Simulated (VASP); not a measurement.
# TaF3 (Pm-3m) in VASP: notebook

Runs on TaF3. Level: r2SCAN. Tasks: single point.

Everything below comes from runs of VASP 6.6.1. Logs are shortened: lines on timing, memory, paths and dates and some standing lists are left out, and cuts for length are marked.

**1. Starting point**

Symmetry: Pm-3m, No. 221, cubic system. The conventional cell has a = 3.901 Å, b = 3.901 Å, c = 3.901 Å, α = 90.00°, β = 90.00°, γ = 90.00°. Ta (site symmetry m-3m) is surrounded by 6 F at 1.95 Å. F (site symmetry 4/mmm) is surrounded by 2 Ta at 1.95 Å.

**2. Single point, r2SCAN**

Input file INCAR:

```
PREC     = Accurate       # precision mode
ENCUT    = 350            # plane-wave cutoff, eV
EDIFF    = 1E-6           # SCF threshold, eV
ISMEAR   = 0              # smearing method
SIGMA    = 0.05           # smearing width, eV
LREAL    = F              # projectors in reciprocal space
LASPH    = T              # aspherical terms in the spheres
NELM     = 100            # most SCF steps
ALGO     = Normal         # electronic algorithm
ISIF     = 2              # what is computed and relaxed
LWAVE    = F              # write WAVECAR
LCHARG   = F              # write CHGCAR
METAGGA  = R2SCAN         # meta-GGA
LMIXTAU  = T            
NBANDS   = 24             # bands
ADDGRID  = F
```

Input file KPOINTS:

```
regular mesh
0
Gamma
  6 6 6
```

Input file POSCAR:

```
TaF3
1.0
    3.9012000000      0.0000000000      0.0000000000
    0.0000000000      3.9012000000      0.0000000000
    0.0000000000      0.0000000000      3.9012000000
Ta F
1 3
Direct
   -0.0141890000     -0.0157530000     -0.0040190000
   -0.0220530000      0.0281520000      0.5166160000
   -0.0254070000      0.5112760000     -0.0133380000
    0.5232240000     -0.0075480000      0.0072360000
```

Potentials or basis: VASP PAW PBE potentials, release 64 (Ta_pv, F).

The run is started by

```sh
cat potpaw_PBE.64/Ta_pv/POTCAR potpaw_PBE.64/F/POTCAR > POTCAR
mpirun -np 1 vasp_std > vasp.out
```

OUTCAR:

```text
PREC = Accurate
   ENCUT = 350
   EDIFF = 1E-6
   ISMEAR = 0
   LREAL = F
   LASPH = T
   NELM = 100
   ISIF = 2
   METAGGA = R2SCAN

 Found    112 irreducible k-points:

 Following reciprocal coordinates:
            Coordinates               Weight
  0.000000  0.000000  0.000000      1.000000
  0.166667  0.000000  0.000000      2.000000
  0.000000  0.166667  0.000000      2.000000
  0.000000  0.000000  0.166667      2.000000
  0.333333  0.000000  0.000000      2.000000
  0.000000  0.333333  0.000000      2.000000
   k-points           NKPTS =    112   k-points in BZ     NKDIM =    112   number of bands    NBANDS=     24
   number of dos      NEDOS =    301   number of ions     NIONS =      4
   total plane-waves  NPLWV =  13824
   dimension x,y,z NGX =    24 NGY =   24 NGZ =   24
   dimension x,y,z NGXF=    48 NGYF=   48 NGZF=   48
   ions per type =               1   3
   NGX,Y,Z   is equivalent  to a cutoff of  10.23, 10.23, 10.23 a.u.
   NGXF,Y,Z  is equivalent  to a cutoff of  20.45, 20.45, 20.45 a.u.
 SYSTEM =  unknown system
   PREC   = accura    normal or accurate (medium, high low for compatibility)
   ISTART =      0    job   : 0-new  1-cont  2-samecut
   ICHARG =      2    charge: 1-file 2-atom 10-const
   ISPIN  =      1    spin polarized calculation?
   LNONCOLLINEAR =      F non collinear calculations
   LSORBIT =      F    spin-orbit coupling
   LASPH  =      T    aspherical Exc in radial PAW
   ENCUT  =  350.0 eV  25.72 Ry    5.07 a.u.   5.95  5.95  5.95*2*pi/ulx,y,z
   NELM   =    100;   NELMIN=  2; NELMDL= -5     # of ELM steps
   EDIFF  = 0.1E-05   stopping-criterion for ELM
   LREAL  =      F    real-space projection
   EDIFFG = 0.1E-04   stopping-criterion for IOM
   NSW    =      0    number of steps for IOM
   IBRION =     -1    ionic relax: 0-MD 1-quasi-New 2-CG
   NFREE  =      0    steps in history (QN), initial steepest desc. (CG)
   ISIF   =      2    stress and relaxation
   ISYM   =      2    0-nonsym 1-usesym 2-fastsym
   POTIM  = 0.5000    time-step for ionic-motion
   TEBEG  =    0.0;   TEEND  =   0.0 temperature during run
   PSTRESS=    0.0 pullay stress
   NELECT =      32.0000    total number of electrons
   NUPDOWN=      -1.0000    fix difference up-down
   EMIN   =  10.00;   EMAX   =-10.00  energy-range for DOS
   EFERMI =   0.00;   METHOD = LEGACY
   ISMEAR =     0;   SIGMA  =   0.05  broadening in eV -4-tet -1-fermi 0-gaus
   EFERMI_NEDOS =   21; number of points for ismear=-14 and -15
   IALGO  =     38    algorithm
   IMIX   =      4    mixing-type and parameters
     AMIX     =   0.40;   BMIX     =  1.00
     AMIX_MAG =   1.60;   BMIX_MAG =  1.00
  volume/ion in A,a.u.               =      14.84       100.17
  Fermi-wavevector in a.u.,A,eV,Ry     =   1.332273  2.517631 24.149685  1.774952
  Thomas-Fermi vector in A             =   2.461221
   LORBIT       =      0    0 simple, 1 ext, 2 COOP (PROOUT), +10 PAW based schemes
   METAGGA = R2SCAN    functional components
   LHFCALC =     F    Hartree Fock is set to
   AEXX    =    0.0000 exact exchange contribution
   IVDW    =     0    specifies the selected vdW correction
   LEPSILON=     F    determine dielectric tensor
   LRPA    =     F    only Hartree local field effects (RPA)
 non-spin polarized calculation
 Gauss-broadening in eV      SIGMA  =   0.05
  energy-cutoff  :      350.00
  volume of cell :       59.37
 maximum number of plane-waves:       912
   NGX = 11   NGY = 11   NGZ = 11

 number of electron      32.0000023 magnetization

 Free energy of the ion-electron system (eV)
  ---------------------------------------------------
  ext. energy  EPLUGINS =         0.00000000
  ---------------------------------------------------
  free energy    TOTEN  =       -66.91279234 eV

  energy without entropy =      -66.90954427  energy(sigma->0) =      -66.91116830

 E-fermi :   5.0841     XC(G=0):  -9.6596

 val. band max:        5.0835095801   @ k =   0.0000  -0.3333   0.3333
 cond. band min:       5.0905768365   @ k =   0.3333   0.3333   0.0000
 fundamental gap:      0.0070672564
 Fermi energy:         5.0840932751

 k-point     1 :       0.0000    0.0000    0.0000
  band No.  band energies     occupation
      1     -33.7163      2.00000
      2     -33.6312      2.00000
      3     -33.5179      2.00000
      4     -25.9152      2.00000
      5     -25.6519      2.00000
      6     -25.5459      2.00000
[... 16 lines left out ...]
     23      13.6409      0.00000
     24      13.7955      0.00000

 k-point     2 :       0.1667    0.0000    0.0000
  band No.  band energies     occupation
      1     -33.8248      2.00000
      2     -33.6297      2.00000
      3     -33.5173      2.00000
      4     -25.8587      2.00000
      5     -25.5559      2.00000
      6     -25.3901      2.00000
[... 16 lines left out ...]
     23      13.8795      0.00000
     24      13.9712      0.00000

 k-point     3 :       0.0000    0.1667    0.0000
  band No.  band energies     occupation
      1     -33.7413      2.00000
      2     -33.7143      2.00000
      3     -33.5197      2.00000
      4     -25.8198      2.00000
      5     -25.5858      2.00000
      6     -25.3945      2.00000
[... 16 lines left out ...]
     23      13.8717      0.00000
     24      13.9937      0.00000

 k-point     4 :       0.0000    0.0000    0.1667
  band No.  band energies     occupation
      1     -33.7189      2.00000
      2     -33.6550      2.00000
      3     -33.5970      2.00000
      4     -25.8631      2.00000
      5     -25.6493      2.00000
      6     -25.3017      2.00000
[... 16 lines left out ...]
     23      13.7717      0.00000
     24      14.0283      0.00000

 k-point     5 :       0.3333    0.0000    0.0000
  band No.  band energies     occupation
      1     -34.0272      2.00000
      2     -33.6266      2.00000
      3     -33.5149      2.00000
      4     -25.8258      2.00000
      5     -25.5392      2.00000
      6     -24.7900      2.00000
[... 16 lines left out ...]
     23      14.1181      0.00000
     24      14.3992      0.00000

 k-point     6 :       0.0000    0.3333    0.0000
  band No.  band energies     occupation
      1     -33.9483      2.00000
      2     -33.7114      2.00000
      3     -33.5181      2.00000
      4     -25.7727      2.00000
      5     -25.5616      2.00000
      6     -24.8070      2.00000
[... 16 lines left out ...]
     23      14.1180      0.00000
     24      14.4483      0.00000

 [... further k-points ...]
[... 5 lines left out ...]
  --------------------------------------------------------------------------------------
  -------------------------------------------------------------------------------------
  Total        2.4671338      0.7111080      0.1107629     -0.0209387     -0.2899558     -0.2342754
  in kB       66.5746118     19.1889637      2.9888929     -0.5650224     -7.8243417     -6.3218284
  external PRESSURE =      29.5841561 kB  Pullay stress =       0.0000000 kB

 VOLUME and BASIS-vectors are now :
 -----------------------------------------------------------------------------
  energy-cutoff  :      350.00
  volume of cell :       59.37
      direct lattice vectors                 reciprocal lattice vectors
     3.901200000  0.000000000  0.000000000     0.256331385  0.000000000  0.000000000
     0.000000000  3.901200000  0.000000000     0.000000000  0.256331385  0.000000000
     0.000000000  0.000000000  3.901200000     0.000000000  0.000000000  0.256331385

 POSITION                                       TOTAL-FORCE (eV/Angst)
 -----------------------------------------------------------------------------------
      3.84585      3.83974      3.88552         5.617103      4.362205      2.802027
      3.81517      0.10983      2.01542         0.061924     -0.315911     -2.882672
      3.80208      1.99459      3.84917         0.085075     -3.977548      0.151712
      2.04120      3.87175      0.02823        -5.764103     -0.068745     -0.071067
 -----------------------------------------------------------------------------------
    total drift:                               -0.007554      0.017704     -0.006647

  FREE ENERGIE OF THE ION-ELECTRON SYSTEM (eV)
  ---------------------------------------------------
  free  energy   TOTEN  =       -66.9127923368 eV

  energy  without entropy=      -66.9095442674  energy(sigma->0) =      -66.91116830
```

OSZICAR:

```text
N       E                     dE             d eps       ncg     rms          rms(c)
DAV:   1     0.170009324467E+03    0.17001E+03   -0.14940E+04  5400   0.995E+02
DAV:   2    -0.690914747846E+02   -0.23910E+03   -0.23147E+03  6728   0.325E+02
[... 20 lines left out ...]
DAV:  23    -0.669130032329E+02   -0.54132E-03   -0.27218E-03  5624   0.431E-01    0.195E-01
DAV:  24    -0.669127941437E+02    0.20909E-03   -0.52633E-04  6112   0.244E-01    0.463E-02
DAV:  25    -0.669127918539E+02    0.22898E-05   -0.68942E-05  6336   0.793E-02    0.156E-02
DAV:  26    -0.669127907612E+02    0.10927E-05   -0.57353E-06  6600   0.191E-02    0.158E-02
DAV:  27    -0.669127960968E+02   -0.53357E-05   -0.14873E-06  4520   0.100E-02    0.167E-02
DAV:  28    -0.669127924049E+02    0.36919E-05   -0.91579E-06  6464   0.294E-02    0.313E-03
DAV:  29    -0.669127923368E+02    0.68148E-07   -0.38131E-07  3984   0.584E-03
   1 F= -.66912792E+02 E0= -.66911168E+02  d E =-.324807E-02
```

Wall time 4.4 min (1 thread of Intel Xeon Platinum 8259CL at 2.50GHz (Skylake/Cascade Lake), shared host); peak memory 0.2 GiB.

The run converged, but a check on its numbers failed (symmetry, net force, bounds or a known fault of this set-up), so they aren't taken as properties of the crystal.

Caveat: the cutoff lies under the usual one of these potentials, so the numbers hold a large basis-set error; the PAW data sets were made with another functional, which shifts forces and pressure a little.

**3. Single point, r2SCAN**

INCAR: that of step 2 with these lines changed.

```diff
@@ -1,3 +1,3 @@
 PREC     = Accurate       # precision mode
-ENCUT    = 350            # plane-wave cutoff, eV
+ENCUT    = 400            # plane-wave cutoff, eV
 EDIFF    = 1E-6           # SCF threshold, eV
```

KPOINTS is that of step 2.

Input file POSCAR:

```
TaF3
1.0
    3.9012000000      0.0000000000      0.0000000000
    0.0000000000      3.9012000000      0.0000000000
    0.0000000000      0.0000000000      3.9012000000
Ta F
1 3
Direct
    0.0000000000      0.0000000000      0.0000000000
    0.0000000000      0.0000000000      0.5000000000
    0.0000000000      0.5000000000      0.0000000000
    0.5000000000      0.0000000000      0.0000000000
```

Potentials or basis: VASP PAW PBE potentials, release 64 (Ta_pv, F).

The run is started by

```sh
cat potpaw_PBE.64/Ta_pv/POTCAR potpaw_PBE.64/F/POTCAR > POTCAR
mpirun -np 1 vasp_std > vasp.out
```

It took 92 s on 1 thread of Intel Xeon Platinum 8259CL at 2.50GHz (Skylake/Cascade Lake), shared host; peak memory 0.17 GiB.

The run converged, but some of its settings lie outside the range that counts as converged, so its numbers aren't taken as properties of the crystal.

Results:

- Free energy: -67.5863 eV
- Band gap on the k mesh: none (metal or under the smearing width)

Caveat: the cutoff is under 1.25 times the usual one of these potentials, so pressure, stress and relaxed cells hold a basis-set (Pulay) error; the PAW data sets were made with another functional, which shifts forces and pressure a little.

**4. Single point, r2SCAN**

INCAR is that of step 3.

KPOINTS is that of step 3.

Input file POSCAR:

```
TaF3
1.0
    3.9012000000      0.0000000000      0.0000000000
    0.0000000000      3.9012000000      0.0000000000
    0.0000000000      0.0000000000      3.9012000000
Ta F
1 3
Direct
   -0.0141890000     -0.0157530000     -0.0040190000
   -0.0220530000      0.0281520000      0.5166160000
   -0.0254070000      0.5112760000     -0.0133380000
    0.5232240000     -0.0075480000      0.0072360000
```

The run is started by

```sh
cat potpaw_PBE.64/Ta_pv/POTCAR potpaw_PBE.64/F/POTCAR > POTCAR
mpirun -np 1 vasp_std > vasp.out
```

It took 9.3 min on 1 thread of Intel Xeon Platinum 8259CL at 2.50GHz (Skylake/Cascade Lake), shared host; peak memory 0.23 GiB.

The run converged, but some of its settings lie outside the range that counts as converged, so its numbers aren't taken as properties of the crystal.

What came out:

* Free energy: -66.8060 eV
* Largest force: 7.674 eV/Å
* Band gap on the k mesh: none (metal or under the smearing width)

Caveat: the cutoff is under 1.25 times the usual one of these potentials, so pressure, stress and relaxed cells hold a basis-set (Pulay) error; the PAW data sets were made with another functional, which shifts forces and pressure a little.
